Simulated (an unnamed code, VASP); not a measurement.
## K4Ta4HO12 in two plane-wave programs

Wanted: the spread between two codes on one cell, functional and k mesh. The structure shown is the end of the unnamed-code relaxation below.

Program: the unnamed code. Level of theory: plane waves, with VASP 6.6.1 beside it; electric field gradients at PBE. Results are calculated unless marked as measured.

## 1. The structure

The cell holds 21 atoms: 4 Ta, 4 K, 12 O and 1 H. Cell: a = 6.908 Å, b = 6.908 Å, c = 6.908 Å, α = 70.5°, β = 70.5°, γ = 109.5°. It derives from KTaO3. Nearest the centre at fractional (-0.003, 0.251, 0.259): H21 at 0.76 Å, O14 at 1.73 Å, O19 at 1.90 Å, O17 at 1.96 Å, O13 at 2.09 Å, K8 at 2.11 Å, K5 at 2.13 Å, Ta3 at 2.80 Å. The cell carries charge +1.

## 2. The unnamed code: relaxation, PBE

The unnamed code runs on its default PAW (the set named soft_2) files.

This run makes the geometry at which the two programs are then compared.

Input file input.yaml:

```yaml
crystal:
  lattice:
    - [-3.9883, 3.9883, -3.9883]
    - [3.9883, 3.9883, 3.9883]
    - [3.9883, 3.9883, -3.9883]
  atoms:
    - { symbol: Ta, position: [0.0, 0.0, 0.0] }
    - { symbol: Ta, position: [0.5, 0.0, 0.5] }
    - { symbol: Ta, position: [0.5, 0.5, 0.0] }
    - { symbol: Ta, position: [0.0, 0.5, 0.5] }
    - { symbol: K, position: [0.0, 0.5, 0.0] }
    - { symbol: K, position: [0.5, 0.5, 0.5] }
    - { symbol: K, position: [0.5, 0.0, 0.0] }
    - { symbol: K, position: [0.0, 0.0, 0.5] }
    - { symbol: O, position: [0.0, 0.25, 0.75] }
    - { symbol: O, position: [0.5, 0.25, 0.25] }
    - { symbol: O, position: [0.5, 0.75, 0.75] }
    - { symbol: O, position: [0.0, 0.75, 0.25] }
    - { symbol: O, position: [0.25, 0.25, 0.0] }
    - { symbol: O, position: [0.75, 0.25, 0.5] }
    - { symbol: O, position: [0.75, 0.75, 0.0] }
    - { symbol: O, position: [0.25, 0.75, 0.5] }
    - { symbol: O, position: [0.75, 0.0, 0.25] }
    - { symbol: O, position: [0.25, 0.0, 0.75] }
    - { symbol: O, position: [0.25, 0.5, 0.25] }
    - { symbol: O, position: [0.75, 0.5, 0.75] }
    - { symbol: H, position: [-0.00251, 0.25125, 0.25878] }
total_charge: 1
kpoints:
  mp_grid: { grid: [2, 2, 2] }
scf:
  lower_state_search: "off"
  occupations: { method: fermi_dirac, width: 0.02 }
hamiltonian:
  xc: pbe
output:
  efg:
    contact_densities: true
    quadrupole_moments_barn: { Ta: 3.17, K: 0.0603, O: -0.02558 }
  forces: true
  write_density: true
  write_potential: true
  elf: true
  volumetric_format: npy
relax:
  f_tol: 0.03
  max_steps: 35
```

Started as:

```
$ dft run input.yaml --threads 2 --pin off --max-ram 5120MiB --backend cpu --events-out ev --progress --plain --runs-dir out
```

Numbers of over 12 decimals in the logs are rounded to 6 here.

The program printed:

```text
Ta: output.efg is read without spin–orbit coupling, which moves field gradients at and beside such atoms by some per cent and up to a factor of two; PAW files take it under magnetization.noncollinear and magnetization.spin_orbit
Engine: dft, aarch64-unknown-linux-gnu
Pseudopotentials: kind: paw
Pseudopotential: Ta, paw, valence charge 13, recommended cutoff 420 eV (normal), Ta.paw
Pseudopotential: K, paw, valence charge 9, recommended cutoff 420 eV (normal), K.paw
Pseudopotential: O, paw, valence charge 6, recommended cutoff 420 eV (normal), O.paw
Pseudopotential: H, paw, valence charge 1, recommended cutoff 420 eV (normal), H.paw
Functional definition: PBE
  parameter kappa = 0.804
  parameter beta = 0.066725
  exchange = pbe_x(kappa = kappa, mu = beta*pi^2/3)
  correlation = pbe_c(beta = beta)
Crystal: 21 atoms, lattice volume = 253.760 Å³
Basis set: ecut = 420 eV, 4921 PW (Γ), exchange–correlation on 96×96×96 points (8 copies of the dense FFT grid, shifted against one another)
Bands: 101, of which v1, the nominal top of the filled ones, is band 80 counted from 1 (79 counted from 0)
Symmetry: 1 space group operations
Space group: P1 (ITA 1), of the structure as read, at distance tolerance 6.3e-5 Å
k-points: 8
Non-local potential: Ta, projectors of the file, l = 0: 3, l = 1: 2, l = 2: 2, l = 3: 1
Non-local potential: K, projectors of the file, l = 0: 3, l = 1: 2, l = 2: 2
Non-local potential: O, projectors of the file, l = 0: 2, l = 1: 2, l = 2: 1
Non-local potential: H, projectors of the file, l = 0: 2, l = 1: 1
PAW form: soft (Blöchl's): semilocal exchange-correlation on the pseudo side does not see the compensation charge
PAW one-centre angular grid: Ta, 590 points (default); XC on 64 Gauss nodes
PAW one-centre angular grid: K, 110 points (default); XC on 64 Gauss nodes
PAW one-centre angular grid: O, 110 points (default); XC on 64 Gauss nodes
PAW one-centre angular grid: H, 110 points (default); XC on 64 Gauss nodes
Initial density: superposition of atomic densities (neutral atoms scaled as one to the charged cell's electrons: chi_scale 0, normalization atom), corrected by the library's trained network
Initial wavefunctions: pseudopotential atomic-orbital guess
Functional: x = pbe(κ = 0.804, μ = 0.219515), c = pbe(β = 0.066725)
SCF iter   1: F=—  HF=-52735.610114 eV  |F-HF|=—  |Δ(HF+E_count)|=         —  Δρ=1.86e-2  dr2=1.07e0  ethr=1.77e-3  ⟨swp⟩=6.0  Hψ=3206  notcnv=0  defer=62
preconditioner: auto → Resta (q_TF=auto, 2.526 Å⁻¹)  ε∞=4.8  [insulator: Δε(μ)=1.956 eV  Ē_g=13.035 eV  σ=0.020 eV  W_gap=1.00  n_scr=78 (ndim 8)  ℏωp=25.5 eV  f_vac=0.013  D(μ)=0.00/eV (n_scr^D=0)  ε∞_Penn≈4.8]
SCF iter   2: F=—  HF=-52735.333266 eV  |F-HF|=—  |Δ(HF+E_count)|=   2.77e-1  Δρ=6.98e-3  dr2=1.68e-1  ethr=6.71e-4  ⟨swp⟩=2.4  Hψ=1201  notcnv=0  defer=99
SCF iter   3: F=—  HF=-52735.287362 eV  |F-HF|=—  |Δ(HF+E_count)|=   4.59e-2  Δρ=3.46e-3  dr2=2.60e-2  ethr=1.05e-4  ⟨swp⟩=3.0  Hψ=1232  notcnv=0  defer=106
SCF iter   4: F=—  HF=-52735.281836 eV  |F-HF|=—  |Δ(HF+E_count)|=   5.53e-3  Δρ=1.06e-3  dr2=2.20e-3  ethr=1.62e-5  ⟨swp⟩=2.0  Hψ=1180  notcnv=0  defer=106
SCF iter   5: F=—  HF=-52735.280885 eV  |F-HF|=—  |Δ(HF+E_count)|=   9.51e-4  Δρ=4.54e-4  dr2=5.18e-4  ethr=1.38e-6  ⟨swp⟩=2.0  Hψ=1343  notcnv=0  defer=106
SCF iter   6: F=—  HF=-52735.280805 eV  |F-HF|=—  |Δ(HF+E_count)|=   7.96e-5  Δρ=1.57e-4  dr2=6.14e-5  ethr=3.23e-7  ⟨swp⟩=2.0  Hψ=1171  notcnv=0  defer=106
SCF iter   7: F=-52735.280811 eV  HF=-52735.280813 eV  |F-HF|=1.98e-6  |Δ(HF+E_count)|=   8.01e-6  Δρ=5.12e-5  dr2=8.58e-6  ethr=1.41e-8  ⟨swp⟩=10.0  Hψ=6447  notcnv=0
SCF 1 converged in 7 iterations: F = -52735.280811 eV  dr2 = 8.58e-6
  greatest PAW one-centre occupation: 0.999 electrons in one spin orbital (limit 2), on the Ta atom at site 0 (counted from 0), in its partial waves of l = 0
relax step   1: F+E_penalty+E_count = -52735.28081118 eV  Δ(F+E_penalty+E_count) = +0.000e0 eV  max|allowed force component| = 1.719e0 eV/Å  Δτ_max = 0.0000 Å  (7 SCF iters, dr2 threshold 2.25e-5 eV, accepted)
Initial density: handed on by an earlier stage of this run
Initial wavefunctions: those handed on with the density
iter 1 solved again at ethr=6.54e-4 eV; its pass at ethr=3.10e-3 eV (dr2=1.05e0 eV) is discarded
SCF iter   1: F=—  HF=-52736.258581 eV  |F-HF|=—  |Δ(HF+E_count)|=         —  Δρ=1.54e-2  dr2=1.03e0  ethr=6.54e-4  ⟨swp⟩=1.0  Hψ=2962  notcnv=0  defer=78
preconditioner: auto → Resta (q_TF=auto, 2.526 Å⁻¹)  ε∞=4.8  [insulator: Δε(μ)=2.126 eV  Ē_g=13.084 eV  σ=0.020 eV  W_gap=1.00  n_scr=78 (ndim 8)  ℏωp=25.5 eV  f_vac=0.014  D(μ)=0.00/eV (n_scr^D=0)  ε∞_Penn≈4.8]
SCF iter   2: F=—  HF=-52736.011836 eV  |F-HF|=—  |Δ(HF+E_count)|=   2.47e-1  Δρ=6.43e-3  dr2=1.61e-1  ethr=6.45e-4  ⟨swp⟩=2.0  Hψ=1132  notcnv=0  defer=78
[...]
electrostatic potential = -14487.409490 V   contact ρ = 8154527.138083 e/Å³
  atom   4  Ta V_zz =   +14.541381   η = 0.2146   by run symmetry: allowed   C_q = +1114.6006 MHz
            electrostatic potential = -14487.456562 V   contact ρ = 8154533.984655 e/Å³
  atom   5  K  V_zz =    +1.590822   η = 0.0107   by run symmetry: allowed   C_q = +2.3195 MHz
            electrostatic potential = -2072.126626 V   contact ρ = 34767.100306 e/Å³
  atom   6  K  V_zz =    +1.069570   η = 0.0041   by run symmetry: allowed   C_q = +1.5595 MHz
            electrostatic potential = -2072.339063 V   contact ρ = 34766.917398 e/Å³
  atom   7  K  V_zz =    +0.986938   η = 0.0293   by run symmetry: allowed   C_q = +1.4390 MHz
            electrostatic potential = -2072.337487 V   contact ρ = 34766.900253 e/Å³
  atom   8  K  V_zz =    +1.637759   η = 0.0050   by run symmetry: allowed   C_q = +2.3879 MHz
            electrostatic potential = -2072.156249 V   contact ρ = 34767.078228 e/Å³
  atom   9  O  V_zz =    +1.991727   η = 0.5945   by run symmetry: allowed   C_q = -1.2319 MHz
            electrostatic potential = -626.679143 V   contact ρ = 2156.788083 e/Å³
  atom  10  O  V_zz =    +2.159438   η = 0.2755   by run symmetry: allowed   C_q = -1.3357 MHz
            electrostatic potential = -626.706143 V   contact ρ = 2156.716902 e/Å³
  atom  11  O  V_zz =    +1.989081   η = 0.5957   by run symmetry: allowed   C_q = -1.2303 MHz
            electrostatic potential = -626.679258 V   contact ρ = 2156.788095 e/Å³
  atom  12  O  V_zz =    +2.161692   η = 0.2750   by run symmetry: allowed   C_q = -1.3371 MHz
            electrostatic potential = -626.706014 V   contact ρ = 2156.716994 e/Å³
  atom  13  O  V_zz =    +2.162093   η = 0.0811   by run symmetry: allowed   C_q = -1.3373 MHz
            electrostatic potential = -626.706400 V   contact ρ = 2156.726550 e/Å³
  atom  14  O  V_zz =   +10.472511   η = 0.8060   by run symmetry: allowed   C_q = -6.4775 MHz
            electrostatic potential = -625.137009 V   contact ρ = 2155.430404 e/Å³
  atom  15  O  V_zz =    +2.358879   η = 0.4802   by run symmetry: allowed   C_q = -1.4590 MHz
            electrostatic potential = -626.713513 V   contact ρ = 2156.683205 e/Å³
  atom  16  O  V_zz =    +2.171129   η = 0.4330   by run symmetry: allowed   C_q = -1.3429 MHz
            electrostatic potential = -625.953950 V   contact ρ = 2156.465349 e/Å³
  atom  17  O  V_zz =    +1.993512   η = 0.6515   by run symmetry: allowed   C_q = -1.2330 MHz
            electrostatic potential = -626.570879 V   contact ρ = 2156.712926 e/Å³
  atom  18  O  V_zz =    -2.193647   η = 0.8619   by run symmetry: allowed   C_q = +1.3568 MHz
            electrostatic potential = -626.502851 V   contact ρ = 2156.901354 e/Å³
  atom  19  O  V_zz =    +1.995674   η = 0.6515   by run symmetry: allowed   C_q = -1.2344 MHz
            electrostatic potential = -626.570833 V   contact ρ = 2156.713102 e/Å³
  atom  20  O  V_zz =    -2.193833   η = 0.8620   by run symmetry: allowed   C_q = +1.3569 MHz
            electrostatic potential = -626.502661 V   contact ρ = 2156.901680 e/Å³
  atom  21  H  V_zz =    +3.841327   η = 0.0174   by run symmetry: allowed
            electrostatic potential = -42.657735 V   contact ρ = 3.022548 e/Å³
--- Band table (eV; the first three rows and the last of 8) ---
  k-point 0: bands = [... 76 lower, 8.1718, 8.4698, 8.6910, 8.8801, 11.2624, 11.5061, 11.5188, 13.6856, ... 17 higher]
  k-point 1: bands = [... 76 lower, 8.1763, 8.2232, 8.2958, 8.4907, 12.6461, 12.6865, 12.7733, 12.8180, ... 17 higher]
  k-point 2: bands = [... 76 lower, 8.2770, 8.2850, 8.4099, 8.4126, 12.1568, 12.7824, 12.7973, 12.8933, ... 17 higher]
  k-point 7: bands = [... 76 lower, 8.0150, 8.5032, 8.7335, 8.9188, 11.4268, 11.5678, 11.7271, 13.6451, ... 17 higher]
--- Relaxed structure (16 steps of the walk, 15 accepted, 0 SCFs on fresh bases) ---
  F+E_penalty+E_count = -52738.57037678 eV   max|allowed force component| = 2.674e-2 eV/Å
  atoms:
    - { symbol: Ta, position: [-0.00342897, -0.00424024, 0.011697] }
    - { symbol: Ta, position: [0.485380, -0.016487, 0.510171] }
    - { symbol: Ta, position: [0.493048, 0.492237, 0.011707] }
    - { symbol: Ta, position: [0.00665633, 0.504804, 0.510181] }
    - { symbol: K, position: [0.00344645, 0.514363, -0.017417] }
    - { symbol: K, position: [0.504636, 0.496250, 0.499490] }
    - { symbol: K, position: [0.504596, -0.000640802, -0.00358104] }
    - { symbol: K, position: [0.00255056, -0.016602, 0.514450] }
    - { symbol: O, position: [0.00726032, 0.253290, 0.739972] }
    - { symbol: O, position: [0.506588, 0.250787, 0.242905] }
    - { symbol: O, position: [0.507043, 0.753070, 0.739974] }
    - { symbol: O, position: [0.00661713, 0.750812, 0.242903] }
    - { symbol: O, position: [0.256024, 0.253197, -0.00888526] }
    - { symbol: O, position: [0.776625, 0.253422, 0.470282] }
    - { symbol: O, position: [0.755804, 0.752576, -0.00806186] }
    - { symbol: O, position: [0.260204, 0.752817, 0.487314] }
    - { symbol: O, position: [0.762018, 0.010946, 0.243654] }
    - { symbol: O, position: [0.265963, 0.00919281, 0.739378] }
    - { symbol: O, position: [0.245713, 0.494640, 0.243662] }
    - { symbol: O, position: [0.751766, 0.495004, 0.739388] }
    - { symbol: H, position: [-0.101021, 0.251813, 0.349599] }
```

The job ended after 79 s (2 threads of Arm Neoverse V2, shared host; peak memory 0.75 GiB).

(Part 1 of 3 ends here.)

[Lines on the potential files, build, host, timing and source positions are cut from VASP's logs without a mark.]

[Logs are printed without paths, hosts, clocks, repeated set-up lines and the standing remarks that a program may print on its own settings, such as how far it seeks lower states.]

[Hosts, paths, dates, database ids (printed as entryN), source tags and the programs' standing remarks are cut or masked in the printed files.]
